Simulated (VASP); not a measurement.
# Sb2Pt (Geversite): structure and properties in VASP, part 3 of 4

What structure does Sb2Pt (Geversite) take at this level, and what are its properties? The start is a cell from a database of measured crystal structures.

VASP 6.6.1; r2SCAN with D3(BJ); plane waves and PAW (Pt, Sb).

So far, gap on the k-mesh (eV): step 2 (full relaxation (r2SCAN + D3(BJ))) 0.0429; step 3 (second relaxation) 0.0430. The relaxed cell has a = 6.466 Å (conventional setting).

**5. Band structure (r2SCAN + D3(BJ))**

The mesh alone shows little of the dispersion and can miss band extrema, so KPOINTS_OPT adds a path through the symmetry points after the self-consistent cycle.

Input file INCAR:

```
SYSTEM = Sb2Pt
PREC = Accurate
ENCUT = 400
EDIFF = 1E-06
NELM = 100
ISMEAR = 0
SIGMA = 0.05
LREAL = .FALSE.
ALGO = Normal
METAGGA = R2SCAN
IVDW = 12
VDW_S6 = 1
VDW_S8 = 0.78981345
VDW_A1 = 0.49484001
VDW_A2 = 5.73083694
LASPH = .TRUE.
NBANDS = 68
LORBIT = 11
LWAVE = .FALSE.
LCHARG = .FALSE.
KPAR = 4
```

Input file POSCAR:

```
Sb2Pt
1.0
    6.4662014977      0.0000000000      0.0000000000
    0.0000000000      6.4662014977      0.0000000000
    0.0000000000      0.0000000000      6.4662014977
Pt Sb
4 8
Direct
    0.0000000000      0.5000000000      0.5000000000
    0.5000000000      0.5000000000      0.0000000000
    0.5000000000      0.0000000000      0.5000000000
    0.0000000000      0.0000000000      0.0000000000
    0.3752714340      0.1247285660      0.8752714340
    0.1247285660      0.8752714340      0.3752714340
    0.8752714340      0.3752714340      0.1247285660
    0.6247285660      0.6247285660      0.6247285660
    0.6247285660      0.8752714340      0.1247285660
    0.8752714340      0.1247285660      0.6247285660
    0.1247285660      0.6247285660      0.8752714340
    0.3752714340      0.3752714340      0.3752714340
```

Input file KPOINTS:

```
Automatic mesh
0
Gamma
4 4 4
0 0 0
```

Input file KPOINTS_OPT:

```
Line mode
12
Line-mode
Reciprocal
  0.00000000   0.00000000   0.00000000 GAMMA
  0.00000000   0.50000000   0.00000000 X

  0.00000000   0.50000000   0.00000000 X
  0.50000000   0.50000000   0.00000000 M

  0.50000000   0.50000000   0.00000000 M
  0.00000000   0.00000000   0.00000000 GAMMA

  0.00000000   0.00000000   0.00000000 GAMMA
  0.50000000   0.50000000   0.50000000 R

  0.50000000   0.50000000   0.50000000 R
  0.00000000   0.50000000   0.00000000 X

  0.50000000   0.50000000   0.00000000 M
  0.50000000   0.50000000   0.50000000 R
```

PAW data sets: Pt and Sb (PBE family, release 64).

Started as:

```sh
$ mpirun -np 4 vasp_std
```

Output:

```text
[... set-up lines as in an earlier step ...]
 entering main loop
       N       E                     dE             d eps       ncg     rms          rms(c)
DAV:   1     0.114323315234E+02    0.11432E+02   -0.26729E+04  1496   0.844E+02
DAV:   2    -0.412985034563E+03   -0.42442E+03   -0.39299E+03  1736   0.186E+02
DAV:   3    -0.435674708726E+03   -0.22690E+02   -0.22171E+02  1776   0.456E+01
DAV:   4    -0.435925849759E+03   -0.25114E+00   -0.25075E+00  1696   0.537E+00
DAV:   5    -0.435929822709E+03   -0.39729E-02   -0.39728E-02  1680   0.715E-01    0.170E+01
DAV:   6    -0.418605307742E+03    0.17325E+02   -0.11105E+01  1596   0.166E+01    0.841E+00
DAV:   7    -0.418038207813E+03    0.56710E+00   -0.14650E+00  1572   0.676E+00    0.544E+00
DAV:   8    -0.418108023402E+03   -0.69816E-01   -0.25683E-01  1620   0.155E+00    0.180E+00
DAV:   9    -0.418081740562E+03    0.26283E-01   -0.92769E-02  1572   0.165E+00    0.311E-01
DAV:  10    -0.418084462453E+03   -0.27219E-02   -0.85890E-03  1660   0.306E-01    0.184E-01
DAV:  11    -0.418084739091E+03   -0.27664E-03   -0.42689E-04  1688   0.102E-01    0.109E-01
DAV:  12    -0.418084540669E+03    0.19842E-03   -0.34620E-04  1596   0.103E-01    0.186E-02
DAV:  13    -0.418084545910E+03   -0.52410E-05   -0.26711E-05  1600   0.212E-02    0.922E-03
DAV:  14    -0.418084545287E+03    0.62346E-06   -0.14043E-06  1032   0.690E-03
   1 F= -.42142470E+03 E0= -.42142237E+03  d E =-.466319E-02
 Start KPOINTS_OPT (optional k-point list driver)
k-point batch [1-11\72]
       N       E                     dE             ncg
DAV:   1     0.850946433486E+04    0.33314E+04     1496
DAV:   2     0.375223688163E+04   -0.47572E+04     1744
DAV:   3     0.351098462906E+04   -0.24125E+03     1816
DAV:   4     0.350826265990E+04   -0.27220E+01     1688
DAV:   5     0.350820915995E+04   -0.53500E-01     1692
DAV:   6     0.350820734783E+04   -0.18121E-02     1692
DAV:   7     0.350820727515E+04   -0.72673E-04     1736
DAV:   8     0.350820727220E+04   -0.29521E-05     1332
DAV:   9     0.350820727195E+04   -0.25539E-06     1060
[...]
k-point batch [67-72\72]
       N       E                     dE             ncg
DAV:   1     0.122965161561E+05   -0.49621E+04      816
DAV:   2     0.971114359419E+04   -0.25854E+04      932
DAV:   3     0.957333285900E+04   -0.13781E+03      956
DAV:   4     0.957168302677E+04   -0.16498E+01      940
DAV:   5     0.957165265685E+04   -0.30370E-01      936
DAV:   6     0.957165166246E+04   -0.99439E-03      924
DAV:   7     0.957165162318E+04   -0.39282E-04      944
DAV:   8     0.957165162159E+04   -0.15910E-05      756
DAV:   9     0.957165162146E+04   -0.12694E-06      624
```

Elapsed: 5.4 min, on 4 MPI ranks of Intel Xeon 6975P-C (Granite Rapids), shared host; peak memory 1.6 GiB.

From OUTCAR (step 5):

```text
   k-points           NKPTS =     11   k-points in BZ     NKDIM =     11   number of bands    NBANDS=     68

   NELECT =      80.0000    total number of electrons

 E-fermi :   9.1195

 k-point     1 :       0.0000    0.0000    0.0000
  band No.  band energies     occupation
    ...
     39       8.5201      2.00000
     40       8.5201      2.00000
     41       9.1421      0.52367
     42       9.1421      0.52366
     43       9.1421      0.52366
     44      10.1851      0.00000
     45      12.5577      0.00000
     46      12.5577      0.00000
     47      12.5577      0.00000
     48      13.7618      0.00000
    ...

 Edisp (eV)   -3.34016

  Total       0.02675     0.02675     0.02675     0.00000     0.00000    -0.00000
  in kB       0.15852     0.15852     0.15852     0.00000     0.00000    -0.00000
  external pressure =        0.16 kB  Pullay stress =        0.00 kB

 POSITION                                       TOTAL-FORCE (eV/Angst)
 -----------------------------------------------------------------------------------
      0.00000      3.23310      3.23310         0.000000      0.000000      0.000000
      3.23310      3.23310      0.00000         0.000000      0.000000      0.000000
      3.23310      0.00000      3.23310         0.000000      0.000000      0.000000
      0.00000      0.00000      0.00000         0.000000      0.000000      0.000000
      2.42658      0.80652      5.65968         0.001515     -0.001515      0.001515
      0.80652      5.65968      2.42658        -0.001515      0.001515      0.001515
      5.65968      2.42658      0.80652         0.001515      0.001515     -0.001515
      4.03962      4.03962      4.03962        -0.001515     -0.001515     -0.001515
      4.03962      5.65968      0.80652        -0.001515      0.001515     -0.001515
      5.65968      0.80652      4.03962         0.001515     -0.001515     -0.001515
      0.80652      4.03962      5.65968        -0.001515     -0.001515      0.001515
      2.42658      2.42658      2.42658         0.001515      0.001515      0.001515
 -----------------------------------------------------------------------------------
    total drift:                                0.000000     -0.000000     -0.000000

  FREE ENERGIE OF THE ION-ELECTRON SYSTEM (eV)
  ---------------------------------------------------
  free  energy   TOTEN  =      -421.4247041400 eV

  energy  without entropy=     -421.4200409546  energy(sigma->0) =     -421.42237255

[... 8 parts as in an earlier step ...]

[... 8 further parts left out ...]
```

Spin-orbit coupling is off here; with elements this heavy it splits and shifts levels by tenths of an eV or more.

Numbers from this step:

```yaml
bands: 68
pressure: 0.01585 GPa
least_gap_on_mesh_and_path: 0.02680 eV
least_direct_gap_on_mesh_and_path: 0.2260 eV
valence_top_at_k: 0, 0.2273, 0
least_direct_gap_at_k: 0, 0.1818, 0
```

Electronic bands along the path, in eV, zero at the valence-band top; v1 is the highest filled band, c1 the lowest empty one:

```
          point     v4     v3     v2     v1    c1    c2    c3    c4
              Γ  -2.00  -0.60  -0.60  -0.60  0.03  0.03  0.03  1.07
0.45 of the way  -1.81  -0.96  -0.91   0.00  0.25  0.29  0.36  1.33
              X  -1.57  -1.57  -0.77  -0.77  0.85  0.85  1.63  1.63
0.45 of the way  -0.95  -0.95  -0.87  -0.87  1.02  1.02  1.49  1.49
              M  -0.83  -0.83  -0.83  -0.83  1.87  1.87  1.87  1.87
0.55 of the way  -1.77  -1.21  -0.65  -0.22  0.44  0.68  0.86  1.71
              Γ  -2.00  -0.60  -0.60  -0.60  0.03  0.03  0.03  1.07
0.45 of the way  -1.90  -1.08  -0.65  -0.65  0.67  1.34  1.34  1.80
              R  -0.76  -0.76  -0.76  -0.76  0.03  0.03  0.03  0.03
0.45 of the way  -1.33  -1.33  -0.94  -0.94  1.05  1.05  1.70  1.70
              X  -1.57  -1.57  -0.77  -0.77  0.85  0.85  1.63  1.63
      jump to M  -0.83  -0.83  -0.83  -0.83  1.87  1.87  1.87  1.87
0.45 of the way  -0.89  -0.89  -0.89  -0.89  1.04  1.04  1.04  1.04
              R  -0.76  -0.76  -0.76  -0.76  0.03  0.03  0.03  0.03
```

Of the projections kept (Pt, Sb), the largest for each band there; the rest of the weight can lie on other orbitals:

```
point       v4       v3       v2       v1       c1       c2       c3       c4
    Γ  Sb 0.71  Sb 0.72  Sb 0.72  Sb 0.72  Pt 0.69  Pt 0.69  Pt 0.69  Sb 0.98
    X  Pt 0.60  Pt 0.60  Sb 0.66  Sb 0.66  Pt 0.60  Pt 0.60  Sb 0.61  Sb 0.61
    M  Sb 0.53  Sb 0.53  Sb 0.53  Sb 0.53  Sb 0.53  Sb 0.53  Sb 0.53  Sb 0.53
    Γ  Sb 0.71  Sb 0.72  Sb 0.72  Sb 0.72  Pt 0.69  Pt 0.69  Pt 0.69  Sb 0.98
    R  Sb 0.69  Sb 0.69  Sb 0.69  Sb 0.69  Pt 0.67  Pt 0.67  Pt 0.67  Pt 0.67
    X  Pt 0.60  Pt 0.60  Sb 0.66  Sb 0.66  Pt 0.60  Pt 0.60  Sb 0.61  Sb 0.61
```

The path finds the gap of the mesh within 0.02 eV, so the mesh comes close to both band edges.

**6. Total and projected DOS (r2SCAN + D3(BJ))**

Here the states are counted by energy and projected on the atoms. The mesh is finer than in the run before.

INCAR, as its differences from that of step 5:

```diff
@@ -5,3 +5,3 @@
 NELM = 100
-ISMEAR = 0
+ISMEAR = -5
 SIGMA = 0.05
@@ -21 +21,2 @@
 KPAR = 4
+NEDOS = 2001
```

POSCAR is that of step 5.

Input file KPOINTS:

```
Automatic mesh
0
Gamma
5 5 5
0 0 0
```

Started as:

```sh
$ mpirun -np 4 vasp_std
```

Output:

```text
[... set-up lines as in an earlier step ...]
 entering main loop
       N       E                     dE             d eps       ncg     rms          rms(c)
DAV:   1     0.163118753263E+02    0.16312E+02   -0.26748E+04  1496   0.842E+02
DAV:   2    -0.412225634270E+03   -0.42854E+03   -0.39753E+03  1736   0.188E+02
DAV:   3    -0.435629458522E+03   -0.23404E+02   -0.22858E+02  1768   0.466E+01
DAV:   4    -0.435903452092E+03   -0.27399E+00   -0.27323E+00  1720   0.558E+00
DAV:   5    -0.435907623323E+03   -0.41712E-02   -0.41710E-02  1704   0.736E-01    0.170E+01
DAV:   6    -0.418535955305E+03    0.17372E+02   -0.11143E+01  1620   0.167E+01    0.811E+00
DAV:   7    -0.418009466183E+03    0.52649E+00   -0.14184E+00  1592   0.666E+00    0.539E+00
DAV:   8    -0.418078421108E+03   -0.68955E-01   -0.26207E-01  1644   0.156E+00    0.175E+00
DAV:   9    -0.418051867532E+03    0.26554E-01   -0.90170E-02  1584   0.163E+00    0.278E-01
DAV:  10    -0.418054791904E+03   -0.29244E-02   -0.92703E-03  1708   0.290E-01    0.199E-01
DAV:  11    -0.418054934846E+03   -0.14294E-03   -0.18932E-04  1696   0.487E-02    0.127E-01
DAV:  12    -0.418054784292E+03    0.15055E-03   -0.28896E-04  1608   0.854E-02    0.779E-03
DAV:  13    -0.418054787712E+03   -0.34200E-05   -0.21166E-05  1676   0.150E-02    0.100E-02
DAV:  14    -0.418054787408E+03    0.30411E-06   -0.42234E-07   872   0.277E-03
   1 F= -.42139495E+03 E0= -.42139495E+03  d E =0.000000E+00
```

Elapsed: 73 s, on 4 MPI ranks; peak memory 1.3 GiB.

OUTCAR, selected parts (step 6):

```text
   NELECT =      80.0000    total number of electrons

 E-fermi :   9.0987

 k-point     1 :       0.0000    0.0000    0.0000
  band No.  band energies     occupation
    ...
     36       6.5839      2.00000
     37       7.1158      2.00000
     38       8.5202      2.00000
     39       8.5202      2.00000
     40       8.5202      2.00000
     41       9.1369      0.00000
     42       9.1369      0.00000
     43       9.1369      0.00000
     44      10.1874      0.00000
     45      12.5549      0.00000
    ...

 Edisp (eV)   -3.34016

  Total      -0.14725    -0.14725    -0.14725     0.00000     0.00000     0.00000
  in kB      -0.87259    -0.87259    -0.87259     0.00000     0.00000     0.00000
  external pressure =       -0.87 kB  Pullay stress =        0.00 kB

 POSITION                                       TOTAL-FORCE (eV/Angst)
 -----------------------------------------------------------------------------------
      0.00000      3.23310      3.23310         0.000000      0.000000     -0.000000
      3.23310      3.23310      0.00000         0.000000      0.000000     -0.000000
      3.23310      0.00000      3.23310         0.000000      0.000000     -0.000000
      0.00000      0.00000      0.00000         0.000000      0.000000     -0.000000
      2.42658      0.80652      5.65968        -0.007384      0.007384     -0.007384
      0.80652      5.65968      2.42658         0.007384     -0.007384     -0.007384
      5.65968      2.42658      0.80652        -0.007384     -0.007384      0.007384
      4.03962      4.03962      4.03962         0.007384      0.007384      0.007384
      4.03962      5.65968      0.80652         0.007384     -0.007384      0.007384
      5.65968      0.80652      4.03962        -0.007384      0.007384      0.007384
      0.80652      4.03962      5.65968         0.007384      0.007384     -0.007384
      2.42658      2.42658      2.42658        -0.007384     -0.007384     -0.007384
 -----------------------------------------------------------------------------------
    total drift:                                0.000000     -0.000000     -0.000000

  FREE ENERGIE OF THE ION-ELECTRON SYSTEM (eV)
  ---------------------------------------------------
  free  energy   TOTEN  =      -421.3949462613 eV

  energy  without entropy=     -421.3949462613  energy(sigma->0) =     -421.39494626

[... 8 parts as in an earlier step ...]

[... 9 further parts left out ...]
```

Numbers from this step:

```
free energy (TOTEN)            : -421.3949 eV
Fermi energy                   : 9.099 eV
pressure                       : -0.08726 GPa
valence top at k               : 0.2, 0, 0
least direct gap at k          : 0.2, 0, 0
gap on the k-mesh              : 0.04590 eV
least direct gap on the k-mesh : 0.2141 eV
```

The density of states has structure finer than the step of the table below, so its rows give means over 0.5 eV, whole bins alone (the curve runs from -12.0 to 2.68 eV). Peaks (eV: height): total -5.53: 22.2, -4.22: 25.4, -3.99: 35.7, -3.69: 41.6; Pt d -5.45: 10.4, -5.22: 11.5, -3.99: 27.2, -3.69: 34.0; Sb p -6.22: 3.45, -5.53: 3.72, -2.08: 3.99, -0.85: 4.33; Pt p -2.08: 1.22, -1.31: 1.08, -0.85: 1.71, -0.62: 1.09; Sb s -10.89: 5.61, -9.13: 6.46, 0.84: 0.778.

States under -12.0 eV and over 2.7 eV are left out. Table of density of states by energy, zero at the valence-band top; means over each step; values in states/eV/cell:

```
energy (eV)    total     Pt d     Sb p     Pt p     Sb s     Pt s     Sb d
      -11.5     3.47   0.0755   0.0706   0.0759     1.63    0.209  0.00245
      -11.0     6.83    0.334    0.135    0.163     3.43    0.171  0.00667
      -10.5     1.26   0.0946   0.0229   0.0250    0.657   0.0119  0.00117
      -10.0     1.54    0.128   0.0435   0.0206    0.682    0.137  0.00276
       -9.5     8.49    0.761    0.179    0.231     4.13    0.405   0.0166
       -9.0     5.11    0.491   0.0982    0.166     2.60    0.148   0.0107
       -8.5    0.678   0.0554   0.0185   0.0222    0.346   0.0288  0.00106
       -8.0    0.165  0.00946  0.00402  0.00714   0.0901  0.00517        0
       -7.5  0.00385   1.2e-4        0   1.3e-4  0.00214   9.9e-5        0
       -7.0        0        0        0        0        0        0        0
       -6.5     1.73    0.382    0.334   0.0297   0.0463    0.250  0.00446
       -6.0     11.4     3.26     2.15    0.203    0.302     1.16   0.0343
       -5.5     14.0     6.84     2.26    0.187    0.147    0.519   0.0597
       -5.0     8.67     5.11     1.16    0.122   0.0875    0.206   0.0510
       -4.5     12.2     7.04     1.27    0.244    0.261    0.383   0.0957
       -4.0     21.5     15.7     1.10    0.228    0.252    0.382    0.173
       -3.5     15.5     12.0    0.552    0.195    0.227    0.311    0.104
       -3.0     10.3     5.36     1.31    0.449    0.394    0.301   0.0881
       -2.5     5.49     2.01     1.09    0.381    0.132   0.0616   0.0502
       -2.0     9.34     2.64     2.23    0.699    0.268    0.170    0.100
       -1.5     6.12    0.979     1.78    0.634    0.141   0.0683   0.0730
       -1.0     7.05    0.736     2.27    0.849    0.117   0.0590   0.0905
       -0.5     4.43    0.370     1.42    0.663   0.0921   0.0710   0.0599
        0.0    0.450   0.0810    0.128   0.0463   0.0219  0.00474  0.00531
        0.5     2.67    0.915    0.512   0.0678    0.256   0.0569   0.0300
        1.0     5.58     1.65     1.15    0.191    0.528    0.113   0.0812
        1.5     4.85     1.19     1.14    0.165    0.394   0.0831   0.0896
        2.0     5.18     1.13     1.34    0.156    0.333    0.106    0.118
```

The gap on this mesh is 0.05 eV. In the top eV of the valence band the largest shares in the PAW spheres are Sb p 33 %, Pt p 14 % and Pt d 8 %; in the lowest eV of the conduction band, Pt d 32 %, Sb p 20 % and Sb s 10 %. The rest lies in smaller channels or between the spheres.

[end of part 3 of 4]

[Lines on the potential files, build, host, timing and source positions are cut from VASP's logs without a mark.]

[Logs are printed without paths, hosts, clocks, repeated set-up lines and the standing remarks that a program may print on its own settings, such as how far it seeks lower states.]

[Hosts, paths, dates, database ids (printed as entryN), source tags and the programs' standing remarks are cut or masked in the printed files.]

[A measured line is paired with the nearest computed mode of its activity, which favours agreement.]

[In band tables of VASP the shares of atoms and orbitals are scaled to a sum of 1 inside the atoms' spheres.]
